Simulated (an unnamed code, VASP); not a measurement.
# Co (Cobalt) in two plane-wave programs

One calculation is typed for both programs; each brings its own data sets. How far apart do they land? The cell is taken from a series of runs on this material, whose earlier steps may have relaxed, scaled, displaced or heated it; both programs get it as it stands.

Calculated with the unnamed code; plane waves, with VASP 6.6.1 beside it; LDA.

**1. The structure**

It takes space group P6_3/mmc (No. 194, hexagonal). Conventional cell: a = 2.507 Å, b = 2.507 Å, c = 4.070 Å, α = 90.00°, β = 90.00°, γ = 120.00°. Nearest to Co lie 12 Co at 2.50 to 2.51 Å.

As a file:

```cif
data_structure
_symmetry_space_group_name_H-M 'P6_3/mmc'
_symmetry_Int_Tables_number 194
_cell_length_a 2.5074
_cell_length_b 2.5074
_cell_length_c 4.0699
_cell_angle_alpha 90.000
_cell_angle_beta 90.000
_cell_angle_gamma 120.000
_cell_volume 22.16
loop_
_atom_site_label
_atom_site_type_symbol
_atom_site_symmetry_multiplicity
_atom_site_Wyckoff_symbol
_atom_site_fract_x
_atom_site_fract_y
_atom_site_fract_z
_atom_site_occupancy
Co1 Co 2 c 0.33333 0.66667 0.25000 1
```

**2. The unnamed code: zone-centre phonons, LDA**

The unnamed code runs on its PAW soft_1 files.

Second derivatives magnify differences that forces hide, and they need a tight electronic threshold.

Contents of input.yaml:

```yaml
crystal:
  lattice:
    - [2.5074, 0.0, 0.0]
    - [-1.2537, 2.1714720974, 0.0]
    - [0.0, 0.0, 4.0699]
  atoms:
    - { symbol: Co, position: [0.3333333333, 0.6666666667, 0.25], spin: 1.77 }
    - { symbol: Co, position: [0.6666666667, 0.3333333333, 0.75], spin: 1.77 }
kpoints:
  mp_grid: { grid: [12, 12, 6] }
hamiltonian:
  xc: lda
  pseudopotentials: { kind: paw, paw: { folder: soft_1 }, xc_functional: pbe }
scf:
  occupations: { method: gaussian, width: 0.15 }
output:
  eigenvalues: true
  populations: true
basis:
  ecutwfc: 260.0
magnetization:
  spin_polarized: true
phonons:
  method: dfpt
  qmesh: [2, 2, 2]
  temperatures: { t_max: 1000, t_step: 50 }
  qpath:
    path:
      - [[0.0, 0.0, 0.0], [0.5, 0.0, 0.0], [0.33333333, 0.33333333, 0.0], [0.0, 0.0, 0.0], [0.0, 0.0, 0.5], [0.5, 0.0, 0.5], [0.33333333, 0.33333333, 0.5], [0.0, 0.0, 0.5]]
      - [[0.5, 0.0, 0.5], [0.5, 0.0, 0.0]]
      - [[0.33333333, 0.33333333, 0.5], [0.33333333, 0.33333333, 0.0]]
    npoints: 10
```

Started as:

```console
> dft run input.yaml --threads 8 --pin off --max-ram 15360MiB --backend cpu --events-out ev --progress --plain --runs-dir out
```

Numbers of over 12 decimals in the logs are rounded to 6 here.

What it wrote:

```text
Warning: basis.ecutwfc = 260 eV is below the records' recommended 420 eV, and the density's cutoff is lower with it unless basis.ecutrho_ratio is high enough to keep the records' density cutoff: compare with a run at a higher cutoff
Engine: dft, x86_64-unknown-linux-gnu
Pseudopotentials: kind: paw
Pseudopotential: Co, paw, valence charge 17, recommended cutoff 420 eV (normal), soft_1/Co.paw
Functional definition: SPW92
  exchange = slater_x
  correlation = pw_c
Crystal: 2 atoms, lattice volume = 22.160 Å³
Basis set: ecut = 260 eV, 233 PW (Γ), exchange–correlation on 30×30×48 points (8 copies of the dense FFT grid, shifted against one another)
Bands: 23, of which v1, the nominal top of the filled ones, is band 17 counted from 1 (16 counted from 0)
Symmetry: 24 space group operations
Space group: P63/mmc (ITA 194), of the structure as read, at distance tolerance 2.8e-5 Å
Magnetic group: BNS 194.263 (UNI 1493), of the structure as read, at distance tolerance 2.8e-5 Å
k-points: 76 of 864
Non-local potential: Co, projectors of the file, l = 0: 3, l = 1: 2, l = 2: 3, l = 3: 1
PAW form: soft (Blöchl's): semilocal exchange-correlation on the pseudo side does not see the compensation charge
PAW frozen core: Co, regenerated for the run's functional, and the local potential with it (the file was generated under x = pbe(κ = 0.804, μ = 0.219515), c = pbe(β = 0.066725))
PAW one-centre angular grid: Co, 590 points (default); XC on 64 Gauss nodes
Initial density: superposition of atomic densities (chi_scale 0.1, normalization cell)
Starting moments: Σ|m| = 3.54 μB on 2 of 2 sites
Initial wavefunctions: pseudopotential atomic-orbital guess
Functional: x = slater, c = lda
SCF 1 converged in 10 iterations: F = -10122.516544 eV  dr2 = 3.93e-11
  greatest PAW one-centre occupation: 1.007 electrons in one spin orbital (limit 2), on the Co atom at site 1 (counted from 0), in its partial waves of l = 1
a single point of the input's cell can leave the moments in the input for a lower state (scf.lower_state_search): this run first made a single point of its cell. This run's own SCFs start from the density of the state that the single point found, with the moments in the input. The single point stayed on the moments in the input.
Initial density: read from a saved state, or passed on in memory by an earlier SCF of this step, an earlier step, the calling program or the single point that the run made first
Stability of the state it starts from, as read at its close in the collinear treatment: not read negative (Ritz values of 1 − χ₀K, real part plus size of imaginary part, from 0.66 to 0.85, by its mixing steps under the symmetry group of the SCF that read it); its run was given moments
Starting moments: Σ|m| = 3.54 μB on 2 of 2 sites; this step starts from the density that it was given
iter 1 solved again at ethr=9.90e-11 eV; its pass at ethr=3.10e-3 eV (dr2=3.37e-8 eV) is discarded
SCF iter   1: F=—  HF=-10122.516544 eV  |F-HF|=—  |Δ(HF+E_count)|=         —  Δρ=5.23e-7 (↑3.50e-7 ↓5.23e-7)  dr2=7.16e-12  dr2_m=3.60e-11  M=3.122 μB ∫|m|=3.343 μB  β_m=0.65  ethr=9.90e-11  ⟨swp⟩=4.1  Hψ=24549  notcnv=0
preconditioner: auto → none  [metal: Δε(μ)=0.007 eV  Ē_g=9.414 eV  σ=0.150 eV  W_gap=0.03  n_scr=2 (ndim 8)  ℏωp=33.5 eV  f_vac=0.000  D(μ)=2.03/eV (n_scr^D=22)]
SCF iter   2: F=—  HF=-10122.516544 eV  |F-HF|=—  |Δ(HF+E_count)|=  8.73e-11  Δρ=2.43e-7 (↑2.43e-7 ↓1.95e-7)  dr2=6.93e-13  dr2_m=9.30e-12  M=3.122 μB ∫|m|=3.343 μB  β_m=0.65  ethr=1.00e-12  ⟨swp⟩=1.3  Hψ=3592  notcnv=0
SCF iter   3: F=—  HF=-10122.516544 eV  |F-HF|=—  |Δ(HF+E_count)|=  3.64e-12  Δρ=2.55e-7 (↑1.16e-7 ↓2.55e-7)  dr2=1.81e-11  dr2_m=1.02e-12  M=3.122 μB ∫|m|=3.343 μB  β_m=0.55  ethr=1.00e-12  ⟨swp⟩=1.0  Hψ=3496  notcnv=0
SCF iter   4: F=-10122.516544 eV  HF=-10122.516544 eV  |F-HF|=1.82e-12  |Δ(HF+E_count)|=    0.00e0  Δρ=4.34e-8 (↑2.99e-8 ↓4.34e-8)  dr2=9.08e-14  dr2_m=2.36e-13  M=3.122 μB ∫|m|=3.343 μB  ethr=1.00e-12  ⟨swp⟩=3.0  Hψ=11838  notcnv=0
SCF 2 converged in 4 iterations: F = -10122.516544 eV  dr2 = 9.08e-14
NSCF: frozen V_eff on 76 k-points
WARN: eigensolver did not converge in 8 slots of this pass, the one above among them; of largest residual over every band (σ=↓ k=9): 1 band(s) unlocked (lowest unlocked band 22, counted from 0; max residual 6.38e-5 eV among the unlocked bands, 6.38e-5 eV over every band); of lowest unlocked band (σ=↑ k=5): band 22
NSCF: frozen V_eff on 172 k-points
DFPT response loops at q = (0, 0, 0) (fractional): preconditioner auto → Kerker (q_TF=auto, 2.930 Å⁻¹) (partly filled bands, converged f_vac=0.000); β = 1.00, the filter's whole step (`scf.mixing.beta` (0.30) is not read by the response loops under this deck's `scf.mixing.preconditioner`; to damp them name `kerker` or `kerker_dos`, under which they read `scf.mixing.beta`, and type it under 1.00, their step now; both keys bind the ground state too); Broyden in place of MSR1
NSCF: frozen V_eff on 344 k-points
DFPT response loops at q = (0, 0, -0.5) (fractional): mixed as the last ones told, above
NSCF: frozen V_eff on 344 k-points
DFPT response loops at q = (0, -0.5, 0) (fractional): mixed as the last ones told, above
NSCF: frozen V_eff on 344 k-points
DFPT response loops at q = (0, -0.5, -0.5) (fractional): mixed as the last ones told, above
SCF converged after 4 iterations
Magnetization: 3.1218 μB (18.5609 up, 15.4391 down)
Absolute magnetization: 3.3464 μB (∫|ρ↑−ρ↓|, with the PAW one-centre terms)
Spin contamination: 0.0367 ħ² per cell (⟨S²⟩ above its minimum at these occupations)
Per-site moments (μB) at R_I (Å): [(1.611546, 1.030153), (1.611546, 1.030153)]
Free energy (F): -10122.516544 eV
Harris-Foulkes:  -10122.516544 eV  (|F-HF|=1.82e-12)
Internal energy: -10122.493653 eV  (E = F + TS)
E sigma→0 (E₀):  -10122.505098 eV
Entropy (-TS):   -0.022891 eV (-11.445 meV/atom)
Fermi energy:    17.486820 eV
--- Per-component energies (eV) ---
  E_band       = -522.157986
  E_kinetic    = 592.249455
  E_local      = -5397.099403  (includes V_loc(G=0)·N_el)
  E_nonlocal   = 911.481162
  E_hartree    = 2395.019208
  E_xc         = -182.847392
  E_vxc        = -236.278280  (∫ρ·V_xc dr)
  E_paw        = -3050.838597  (= ΣΔE_a)
  E_vpaw       = -1182.529170  (= ΣTr[D̂ρ^β])
  E_aug_tail   = -0.020184  (compensation charges beyond the density's cutoff)
  E_ewald      = -5391.274405
  E_core_change = 0.836503  (= ΣΔE_core)
  E_smearing   = -0.022891  (= −TS)
  E_closure    = 0.000000  (closes the sum)
  Σ components = -10122.516544   (vs F -10122.516544, Δ=0.00e0)
--- Band table (eV; the first three rows and the last of 152) ---
  k-point 0 ↑: bands = [... 13 lower, 15.2528, 15.2528, 15.6093, 15.6093, 16.7468, 16.7468, 17.5326, 23.6757, ... 2 higher]
  k-point 1 ↑: bands = [... 13 lower, 15.2290, 15.2290, 15.7962, 15.7962, 16.5707, 16.8329, 16.8329, 25.2788, ... 2 higher]
  k-point 2 ↑: bands = [... 13 lower, 15.0737, 15.0737, 15.1671, 16.1634, 16.1634, 16.6387, 16.6387, 28.4832, ... 2 higher]
  k-point 75 ↓: bands = [... 13 lower, 15.8584, 17.1876, 17.1876, 18.4293, 18.4293, 23.8735, 23.8735, 25.5239, ... 2 higher]
--- Phonons (Γ-DFPT): 2 representative perturbations + reference (Σ response iterations 6) ---
  ASR residual: 2.655e-5 → 0.000e0 eV/Å²; symmetrization residual: 5.720e-12 eV/Å²
  ASR residual per site (eV/Å²): 2.65e-5 2.65e-5
  Γ frequencies (cm⁻¹): 0.00 0.00 0.00 133.84 133.84 158.11
--- Phonons (arbitrary-q DFPT): 4 irreducible q on the 2×2×2 mesh ---
  q = [0.0000, 0.0000, 0.0000] (star 1, of the zone-centre solve; hermiticity 5.66e-14, symmetrization 2.11e-12): -0.00 0.00 0.00 133.84 133.84 158.11
  q = [0.0000, 0.0000, -0.5000] (star 1, 2 solved perturbations in 248 linear systems a pass and spin channel, the states on 172 of 864 k-point pairs; hermiticity 9.63e-12, symmetrization 3.41e-12): 92.60 92.60 92.60 92.60 158.13 158.13
  q = [0.0000, -0.5000, 0.0000] (star 3, 3 solved perturbations on 172 of 864 k-point pairs; hermiticity 4.58e-13, symmetrization 6.48e-14): 119.56 129.02 163.16 169.53 190.71 197.69
  q = [0.0000, -0.5000, -0.5000] (star 3, 3 solved perturbations on 172 of 864 k-point pairs; hermiticity 1.72e-7, symmetrization 5.17e-14): 126.61 126.61 152.37 152.37 198.58 198.58
  sum rule: each row above includes the acoustic sum rule's correction from the zone centre's row sums; it moved no ω² by more than (0.35 cm⁻¹)²
  mesh force constants: q→R imaginary residual 8.39e-18; ASR residual 2.655e-5 → 0.000e0 eV/Å²; symmetrization residual 2.665e-15 eV/Å²
  interpolated dispersion: 93 rows × 6 modes
  density of states and harmonic sums: on the 28×28×16 q-mesh, interpolated from the force constants of a 2×2×2 supercell (no non-analytic term)
  largest difference from the sums on the solved wave vectors: F 7.00e-2 eV, S 1.02e-4 and C_V 3.23e-5 eV/K
  zero-point energy: 0.055043 eV/cell   skipped modes (ω ≤ 0): 3   left out of the sums: 3.99e-5 of the cell's modes: C_V's classical limit lies that fraction below 3 k_B per atom; for a crystal, a wire or a layer, F and S can be off by more, and a phonons.interpolated_qmesh denser along its periods is the remedy for the sampling
--- Löwdin populations: 2 sites ---
  site symbol       q [e]    m [muB]
     0     Co     16.8203     1.6023
     1     Co     16.8203     1.6023
  spilling = 0.010573 (of n_electrons = 34.000000)
```

Wall time 30 s (8 threads of Intel Xeon at 2.70GHz, shared host); peak memory 0.72 GiB.

(Continued in part 2 of 2.)

[Lines on the potential files, build, host, timing and source positions are cut from VASP's logs without a mark.]

[Logs are printed without paths, hosts, clocks, repeated set-up lines and the standing remarks that a program may print on its own settings, such as how far it seeks lower states.]

[Hosts, paths, dates, database ids (printed as entryN), source tags and the programs' standing remarks are cut or masked in the printed files.]

[VASP runs that did not converge can be left out without a line of their own.]
